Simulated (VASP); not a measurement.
# TiZn3: equation of state with PBE

Crystal: TiZn3.

```
CELL_PARAMETERS angstrom
3.88083 0.00000 0.00000
0.00000 3.88083 0.00000
0.00000 0.00000 3.88083
ATOMIC_POSITIONS crystal
Zn 0.50000 0.00000 0.50000
Zn 0.50000 0.50000 0.00000
Zn 0.00000 0.50000 0.50000
Ti 0.00000 0.00000 0.00000
```

The cell comes from a database or a generator and needn't be the stable form of this composition.

```yaml
Program: VASP 6.6.1
Task: equation of state
Functional: PBE
Potentials_or_basis: VASP PAW PBE potentials, release 64 (Zn, Ti_sv)
Cutoff: 520 eV
k_mesh: 7 × 7 × 7
Occupations: fermi-dirac, width 0.05 eV
Spin: no spin polarisation
```

```yaml
Equilibrium_volume: 15.13 Å³/atom
Bulk_modulus: 99 GPa
Pressure_derivative_of_the_bulk_modulus: 4.6
```

Energy against volume, from the lowest point:
| volume (Å³/atom) | energy (meV/atom) |
| --- | --- |
| 13.735 | 47.39 |
| 14.028 | 28.43 |
| 14.320 | 14.72 |
| 14.612 | 5.74 |
| 14.904 | 0.98 |
| 15.197 | 0.00 |
| 15.489 | 2.43 |

All runs of the series together: 7.2 min on 1 thread of Intel(R) Xeon(R) Platinum 8375C CPU @ 2.90GHz (Ice Lake) (shared host).
